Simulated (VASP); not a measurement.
# Rb2PdC2 (P-3m1) in VASP: notebook

Runs on Rb2PdC2. Level: r2SCAN. Tasks: electric field gradients.

Everything below comes from runs of VASP 6.6.1. Logs are shortened: lines on timing, memory, paths and dates and some standing lists are left out, and cuts for length are marked.

## 1. The structure

The structure is trigonal, space group P-3m1 (No. 164). The conventional cell has a = 5.389 Å, b = 5.389 Å, c = 5.272 Å, α = 90.00°, β = 90.00°, γ = 120.00°. Rb (site symmetry 3m) has 6 C at 3.16 to 3.59 Å and 3 Pd at 3.44 Å as nearest neighbours. Pd (site symmetry -3m) is surrounded by 2 C at 2.00 Å. C (site symmetry 3m) has 1 C at 1.26 Å as nearest neighbours.

The cell comes from a database or a generator and needn't be the stable form of this composition.

## 2. Electric field gradients, r2SCAN

POSCAR

```
Rb2PdC2
1.0
    5.3886753486      0.0000000000      0.0000000000
   -2.6943376743      4.6667297446      0.0000000000
    0.0000000000      0.0000000000      5.2718818200
Rb Pd C
2 1 2
Direct
    0.3333333333      0.6666666667      0.2804500200
    0.6666666667      0.3333333333      0.7195499800
    0.0000000000      0.0000000000      0.0000000000
    0.0000000000      0.0000000000      0.6198774500
    0.0000000000      0.0000000000      0.3801225500
```

INCAR.step1

```
PREC = Accurate
ENCUT = 520
ISMEAR = -1
SIGMA = 0.03
LREAL = F
LASPH = T
NELM = 100
NBANDS = 26
GGA = PE
ALGO = Normal
EDIFF = 1E-4
LWAVE = T
LCHARG = F
```

INCAR.step2

```
PREC = Accurate
ENCUT = 520
EDIFF = 1E-8
ISMEAR = -1
SIGMA = 0.03
LREAL = F
LASPH = T
NELM = 100
ALGO = Normal
ISIF = 2
LWAVE = F
LCHARG = F
METAGGA = R2SCAN
LMIXTAU = T
LEFG = T
NBANDS = 26
ISTART = 1
```

KPOINTS

```
regular mesh
0
Gamma
  5 5 4
```

Potentials or basis: VASP PAW PBE potentials, release 64 (Rb_sv, Pd, C).

The run is started by

```sh
cat potpaw_PBE.64/Rb_sv/POTCAR potpaw_PBE.64/Pd/POTCAR potpaw_PBE.64/C/POTCAR > POTCAR
cp INCAR.step1 INCAR
mpirun -np 1 vasp_std > vasp.out
cp INCAR.step2 INCAR
mpirun -np 1 vasp_std > vasp.out
```

OUTCAR:

```text
PREC = Accurate
   ENCUT = 520
   EDIFF = 1E-8
   ISMEAR = -1
   LREAL = F
   LASPH = T
   NELM = 100
   ISIF = 2
   METAGGA = R2SCAN
   ISTART = 1

 ion  position               nearest neighbor table
   1  0.333  0.667  0.280-   5 3.16   5 3.16   5 3.16   3 3.44   3 3.44   3 3.44   4 3.59   4 3.59
                             4 3.59   2 3.88   2 3.88   2 3.88   2 4.29   2 4.29   2 4.29
   2  0.667  0.333  0.720-   4 3.16   4 3.16   4 3.16   3 3.44   3 3.44   3 3.44   5 3.59   5 3.59
                             5 3.59   1 3.88   1 3.88   1 3.88   1 4.29   1 4.29   1 4.29
   3  0.000  0.000  0.000-   4 2.00   5 2.00   1 3.44   2 3.44   1 3.44   2 3.44   2 3.44   1 3.44

   4  0.000  0.000  0.620-   5 1.26   3 2.00   2 3.16   2 3.16   2 3.16   1 3.59   1 3.59   1 3.59

   5  0.000  0.000  0.380-   4 1.26   3 2.00   1 3.16   1 3.16   1 3.16   2 3.59   2 3.59   2 3.59

  LATTYP: Found a hexagonal cell.
 ALAT       =     5.3886753486
 C/A-ratio  =     0.9783261152

  Lattice vectors:

 A1 = (   5.3886753486,   0.0000000000,   0.0000000000)
 A2 = (  -2.6943376743,   4.6667297446,   0.0000000000)
 A3 = (   0.0000000000,   0.0000000000,   5.2718818200)

Analysis of symmetry for initial positions (statically):
=====================================================================
 Subroutine PRICEL returns:
 Original cell was already a primitive cell.

 Routine SETGRP: Setting up the symmetry group for a
 hexagonal supercell.

 Subroutine GETGRP returns: Found 12 space group operations
 (whereof 12 operations were pure point group operations)
 out of a pool of 24 trial point group operations.

The static configuration has the point symmetry D_3d.

Analysis of symmetry for dynamics (positions and initial velocities):
=====================================================================
 Subroutine PRICEL returns:
 Original cell was already a primitive cell.

 Routine SETGRP: Setting up the symmetry group for a
 hexagonal supercell.

 Subroutine GETGRP returns: Found 12 space group operations
 (whereof 12 operations were pure point group operations)
 out of a pool of 24 trial point group operations.

The dynamic configuration has the point symmetry D_3d.

 Subroutine INISYM returns: Found 12 space group operations
 (whereof 12 operations are pure point group operations),
 and found     1 'primitive' translations

----------------------------------------------------------------------------------------

                                     Primitive cell

  volume of cell :     132.5746

  direct lattice vectors                    reciprocal lattice vectors
     5.388675349  0.000000000  0.000000000     0.185574364  0.107141409  0.000000000
    -2.694337674  4.666729745  0.000000000     0.000000000  0.214282818  0.000000000
     0.000000000  0.000000000  5.271881820     0.000000000  0.000000000  0.189685587

  length of vectors
     5.388675349  5.388675349  5.271881820     0.214282818  0.214282818  0.189685587

  position of ions in fractional coordinates (direct lattice)
     0.333333333  0.666666667  0.280450020
     0.666666667  0.333333333  0.719549980
     0.000000000  0.000000000  0.000000000
     0.000000000  0.000000000  0.619877450
     0.000000000  0.000000000  0.380122550

  ion indices of the primitive-cell ions
   primitive index   ion index
                 1           1
                 2           2
                 3           3
                 4           4
                 5           5

----------------------------------------------------------------------------------------

 KPOINTS: regular mesh

Automatic generation of k-mesh.
 Grid dimensions read from file:
 generate k-points for:    5    5    4

 Generating k-lattice:

  Cartesian coordinates                     Fractional coordinates (reciprocal lattice)
     0.037114873  0.021428282  0.000000000     0.200000000 -0.000000000  0.000000000
     0.000000000  0.042856564  0.000000000     0.000000000  0.200000000  0.000000000
     0.000000000  0.000000000  0.047421397     0.000000000  0.000000000  0.250000000

  Length of vectors
     0.042856564  0.042856564  0.047421397

  Shift w.r.t. Gamma in fractional coordinates (k-lattice)
     0.000000000  0.000000000  0.000000000

 Subroutine IBZKPT returns following result:
 ===========================================

 Found     17 irreducible k-points:

 Following reciprocal coordinates:
            Coordinates               Weight
  0.000000  0.000000  0.000000      1.000000
  0.200000  0.000000  0.000000      6.000000
  0.400000  0.000000  0.000000      6.000000
  0.200000  0.200000  0.000000      6.000000
  0.400000  0.200000  0.000000      6.000000
  0.000000  0.000000  0.250000      2.000000
[... 9 lines left out ...]
  0.200000  0.200000  0.500000      6.000000
  0.400000  0.200000  0.500000      6.000000
   k-points           NKPTS =     17   k-points in BZ     NKDIM =     17   number of bands    NBANDS=     26
   number of dos      NEDOS =    301   number of ions     NIONS =      5
   total plane-waves  NPLWV =  64000
   dimension x,y,z NGX =    40 NGY =   40 NGZ =   40
   dimension x,y,z NGXF=    80 NGYF=   80 NGZF=   80
   ions per type =               2   1   2
   NGX,Y,Z   is equivalent  to a cutoff of  12.34, 12.34, 12.61 a.u.
   NGXF,Y,Z  is equivalent  to a cutoff of  24.68, 24.68, 25.23 a.u.
 SYSTEM =  unknown system
   PREC   = accura    normal or accurate (medium, high low for compatibility)
   ISTART =      1    job   : 0-new  1-cont  2-samecut
   ICHARG =      0    charge: 1-file 2-atom 10-const
   ISPIN  =      1    spin polarized calculation?
   LNONCOLLINEAR =      F non collinear calculations
   LSORBIT =      F    spin-orbit coupling
   LASPH  =      T    aspherical Exc in radial PAW
   ENCUT  =  520.0 eV  38.22 Ry    6.18 a.u.  10.02 10.02  9.80*2*pi/ulx,y,z
   NELM   =    100;   NELMIN=  2; NELMDL=  0     # of ELM steps
   EDIFF  = 0.1E-07   stopping-criterion for ELM
   LREAL  =      F    real-space projection
   EDIFFG = 0.1E-06   stopping-criterion for IOM
   NSW    =      0    number of steps for IOM
   IBRION =     -1    ionic relax: 0-MD 1-quasi-New 2-CG
   NFREE  =      0    steps in history (QN), initial steepest desc. (CG)
   ISIF   =      2    stress and relaxation
   ISYM   =      2    0-nonsym 1-usesym 2-fastsym
   POTIM  = 0.5000    time-step for ionic-motion
   TEBEG  =    0.0;   TEEND  =   0.0 temperature during run
   PSTRESS=    0.0 pullay stress
   NELECT =      36.0000    total number of electrons
   NUPDOWN=      -1.0000    fix difference up-down
   EMIN   =  10.00;   EMAX   =-10.00  energy-range for DOS
   EFERMI =   0.00;   METHOD = LEGACY
   ISMEAR =    -1;   SIGMA  =   0.03  broadening in eV -4-tet -1-fermi 0-gaus
   EFERMI_NEDOS =   21; number of points for ismear=-14 and -15
   IALGO  =     38    algorithm
   IMIX   =      4    mixing-type and parameters
     AMIX     =   0.40;   BMIX     =  1.00
     AMIX_MAG =   1.60;   BMIX_MAG =  1.00
  volume/ion in A,a.u.               =      26.51       178.93
  Fermi-wavevector in a.u.,A,eV,Ry     =   1.060121  2.003339 15.291005  1.123857
  Thomas-Fermi vector in A             =   2.195491
   LORBIT       =      0    0 simple, 1 ext, 2 COOP (PROOUT), +10 PAW based schemes
   METAGGA = R2SCAN    functional components
   LHFCALC =     F    Hartree Fock is set to
   AEXX    =    0.0000 exact exchange contribution
   IVDW    =     0    specifies the selected vdW correction
   LEPSILON=     F    determine dielectric tensor
   LRPA    =     F    only Hartree local field effects (RPA)
 non-spin polarized calculation
  energy-cutoff  :      520.00
  volume of cell :      132.57
 maximum number of plane-waves:      3590
   NGX = 21   NGY = 21   NGZ = 19

 number of electron      36.0000004 magnetization

 Free energy of the ion-electron system (eV)
  ---------------------------------------------------
  ext. energy  EPLUGINS =         0.00000000
  ---------------------------------------------------
  free energy    TOTEN  =       -70.89510426 eV

  energy without entropy =      -70.89510426  energy(sigma->0) =      -70.89510426

 E-fermi :   2.0266     XC(G=0):  -8.5721

 val. band max:        1.2403845132   @ k =   0.4000   0.0000   0.5000
 cond. band min:       3.0228372543   @ k =   0.4000   0.0000   0.5000
 fundamental gap:      1.7824527411
 Fermi energy:         2.0266396684

 k-point     1 :       0.0000    0.0000    0.0000
  band No.  band energies     occupation
      1     -26.7337      2.00000
      2     -26.6563      2.00000
      3     -12.7552      2.00000
      4     -10.5146      2.00000
      5     -10.3701      2.00000
      6     -10.3701      2.00000
[... 18 lines left out ...]
     25       7.6307      0.00000
     26       7.6307      0.00000

 k-point     2 :       0.2000    0.0000    0.0000
  band No.  band energies     occupation
      1     -26.7266      2.00000
      2     -26.6623      2.00000
      3     -12.7847      2.00000
      4     -10.4978      2.00000
      5     -10.3991      2.00000
      6     -10.3768      2.00000
[... 18 lines left out ...]
     25       7.6726      0.00000
     26       8.0842      0.00000

 k-point     3 :       0.4000    0.0000    0.0000
  band No.  band energies     occupation
      1     -26.7105      2.00000
      2     -26.6767      2.00000
      3     -12.8336      2.00000
      4     -10.4620      2.00000
      5     -10.4388      2.00000
      6     -10.3332      2.00000
[... 369 lines left out ...]
 k-point    16 :       0.2000    0.2000    0.5000
  band No.  band energies     occupation
      1     -26.7043      2.00000
      2     -26.6819      2.00000
      3     -12.6987      2.00000
      4     -10.5519      2.00000
      5     -10.4926      2.00000
      6     -10.2733      2.00000
[... 18 lines left out ...]
     25       7.2028      0.00000
     26       7.6925      0.00000

 k-point    17 :       0.4000    0.2000    0.5000
  band No.  band energies     occupation
      1     -26.6969      2.00000
      2     -26.6883      2.00000
      3     -12.7186      2.00000
      4     -10.5688      2.00000
      5     -10.5506      2.00000
      6     -10.2437      2.00000
[... 18 lines left out ...]
     25       7.2288      0.00000
     26       7.4773      0.00000

------------------------ aborting loop because EDIFF is reached ----------------------------------------

  FORCE on cell =-STRESS in cart. coord.  units (eV):
  Direction    XX          YY          ZZ          XY          YZ          ZX
  --------------------------------------------------------------------------------------
  -------------------------------------------------------------------------------------
  Total       -0.0088578     -0.0088578      0.0291548     -0.0000000      0.0000000      0.0000000
  in kB       -0.1070473     -0.1070473      0.3523382     -0.0000000      0.0000000      0.0000000
  external PRESSURE =       0.0460812 kB  Pullay stress =       0.0000000 kB

 VOLUME and BASIS-vectors are now :
 -----------------------------------------------------------------------------
  energy-cutoff  :      520.00
  volume of cell :      132.57
      direct lattice vectors                 reciprocal lattice vectors
     5.388675349  0.000000000  0.000000000     0.185574364  0.107141409  0.000000000
    -2.694337674  4.666729745  0.000000000     0.000000000  0.214282818  0.000000000
     0.000000000  0.000000000  5.271881820     0.000000000  0.000000000  0.189685587

 POSITION                                       TOTAL-FORCE (eV/Angst)
 -----------------------------------------------------------------------------------
     -0.00000      3.11115      1.47850         0.000000     -0.000000      0.020588
      2.69434      1.55558      3.79338        -0.000000      0.000000     -0.020588
      0.00000      0.00000      0.00000         0.000000      0.000000      0.000000
      0.00000      0.00000      3.26792         0.000000      0.000000      0.008507
      0.00000      0.00000      2.00396         0.000000     -0.000000     -0.008507
 -----------------------------------------------------------------------------------
    total drift:                                0.000000     -0.000000     -0.000000

  FREE ENERGIE OF THE ION-ELECTRON SYSTEM (eV)
  ---------------------------------------------------
  free  energy   TOTEN  =       -70.8951042581 eV

  energy  without entropy=      -70.8951042581  energy(sigma->0) =      -70.89510426

 Electric field gradients (V/A^2)
---------------------------------------------------------------------
 ion       V_xx      V_yy      V_zz      V_xy      V_xz      V_yz
---------------------------------------------------------------------
   1     -27.710   -27.710    55.420    -0.000    -0.000     0.000
   2     -27.710   -27.710    55.420    -0.000    -0.000     0.000
   3     175.205   175.203  -350.408    -0.002     0.000    -0.000
   4      30.247    30.247   -60.494    -0.000    -0.000     0.000
   5      30.247    30.247   -60.494    -0.000    -0.000     0.000
---------------------------------------------------------------------

 Electric field gradients after diagonalization (V/A^2)
 (convention: |V_zz| > |V_xx| > |V_yy|)
----------------------------------------------------------------------
 ion       V_xx      V_yy      V_zz     asymmetry (V_yy - V_xx)/ V_zz
----------------------------------------------------------------------
   1     -27.710   -27.710    55.420       0.000
   2     -27.710   -27.710    55.420       0.000
   3     175.206   175.202  -350.408       0.000
   4      30.247    30.247   -60.494       0.000
   5      30.247    30.247   -60.494       0.000
----------------------------------------------------------------------

           NMR quadrupolar parameters

 Cq : quadrupolar parameter    Cq=e*Q*V_zz/h
 eta: asymmetry parameters     (V_yy - V_xx)/ V_zz
 Q  : nuclear electric quadrupole moment in mb (millibarn)
----------------------------------------------------------------------
 ion       Cq(MHz)       eta       Q (mb)
----------------------------------------------------------------------
   1       0.134       0.000       1.000
   2       0.134       0.000       1.000
   3      -0.847       0.000       1.000
   4      -0.146       0.000       1.000
   5      -0.146       0.000       1.000
----------------------------------------------------------------------
```

It took 2.8 min on 1 thread of AMD EPYC 9R45 (Zen 5), shared host; peak memory 0.25 GiB.

What came out:

- Free energy: -70.8951 eV
- Pressure: 0.0 GPa
- Largest force: 0.021 eV/Å
- Band gap on the k mesh: 1.78 eV, direct

Forces in eV/Å, atoms in the order of the input:
```
Rb   0.000  0.000  0.021
Rb   0.000  0.000 -0.021
Pd   0.000  0.000  0.000
C    0.000  0.000  0.009
C    0.000  0.000 -0.009
```

Levels at points of the mesh, in eV from the valence-band top:
```tsv
k point	band 15	band 16	band 17	band 18	band 19	band 20	band 21	band 22
(0.00, 0.00, 0.00)	-1.94	-1.39	-1.21	-1.21	3.86	3.92	5.32	5.32
(0.00, 0.00, 0.50)	-1.22	-1.21	0.00	0.00	2.52	2.52	3.98	4.68
```

Electric field gradients, principal values (V/Å²):
| atom | Vxx | Vyy | Vzz |
| --- | --- | --- | --- |
| 1 Rb | -27.710 | -27.710 | 55.420 |
| 2 Rb | -27.710 | -27.710 | 55.420 |
| 3 Pd | 175.202 | 175.206 | -350.408 |
| 4 C | 30.247 | 30.247 | -60.494 |
| 5 C | 30.247 | 30.247 | -60.494 |

Caveat: the PAW data sets were made with another functional, which shifts forces and pressure a little; an odd mesh through Γ misses points on the zone boundary, where band edges often lie.

[end of part 1 of 2]
